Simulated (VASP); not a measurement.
Write the native input for VASP 6.6.1 that does the following.

```yaml
Task: relaxation of the atoms
Functional: PBE
Dispersion: D3(BJ)
Potentials_or_basis: VASP PAW PBE potentials, release 64 (Li_sv, Pd)
Cutoff: 520 eV
k_mesh: 11 × 11 × 1
Occupations: gaussian, width 0.05 eV
Spin: no spin polarisation
Dipole_correction: yes
Atoms_held_fixed_from_0: "[0, 3]"
Further_INCAR_settings: ALGO = Normal; EDIFF = 1e-07; IBRION = 2; EDIFFG = -0.01; NSW = 40
```

The structure of Li3Pd2 lies in POSCAR:

```
Li3Pd2
1.0
    2.7669990074      0.0000000000      0.0000000000
   -1.3834995037      2.3962914327      0.0000000000
    0.0000000000      0.0000000000     23.2980000000
Li Pd
3 2
Selective dynamics
Direct
    0.6666666667      0.3333333334      0.3219160443  F F F
    0.6666666667      0.3333333334      0.5000000000  T T T
    0.6666666667      0.3333333334      0.6780839557  T T T
    0.0000000000      0.0000000000      0.4109580221  F F F
    0.0000000000      0.0000000000      0.5890419779  T T T
```

The cell isn't the ideal one: the (0 0 1) slab of LiPd, cut from the database cell, not relaxed.

These files were run (other wordings do the same):

INCAR

```
PREC     = Accurate       # precision mode
ENCUT    = 520            # plane-wave cutoff, eV
EDIFF    = 1E-7           # SCF threshold, eV
ISMEAR   = 0              # smearing method
SIGMA    = 0.05           # smearing width, eV
LREAL    = False          # projectors in reciprocal space
LASPH    = True           # aspherical terms in the spheres
NELM     = 60             # most SCF steps
ALGO     = Normal         # electronic algorithm
ISIF     = 2              # what is computed and relaxed
LWAVE    = False          # write WAVECAR
LCHARG   = False          # write CHGCAR
LDIPOL   = True         
IDIPOL   = 3            
DIPOL    = 0.5 0.5 0.500
GGA      = PE             # functional
IVDW     = 12             # dispersion correction
IBRION   = 2              # ionic algorithm
NSW      = 40             # ionic steps
EDIFFG   = -0.01          # ionic threshold
```

KPOINTS

```
regular mesh
0
Gamma
  11 11 1
```

Potentials or basis: VASP PAW PBE potentials, release 64 (Li_sv, Pd).

Command:

```console
$ cat potpaw_PBE.64/Li_sv/POTCAR potpaw_PBE.64/Pd/POTCAR > POTCAR
$ mpirun -np 1 vasp_std > vasp.out
```

Results of the run:

```yaml
Energy_gained_by_relaxing: 6.0 meV/atom
Ionic_steps: 14
Dispersion_energy_per_atom: -0.329 eV
```

Run time: 11 min on 1 thread of Intel(R) Xeon(R) Platinum 8259CL CPU @ 2.50GHz (Skylake/Cascade Lake) (shared host), peak memory 0.35 GiB.
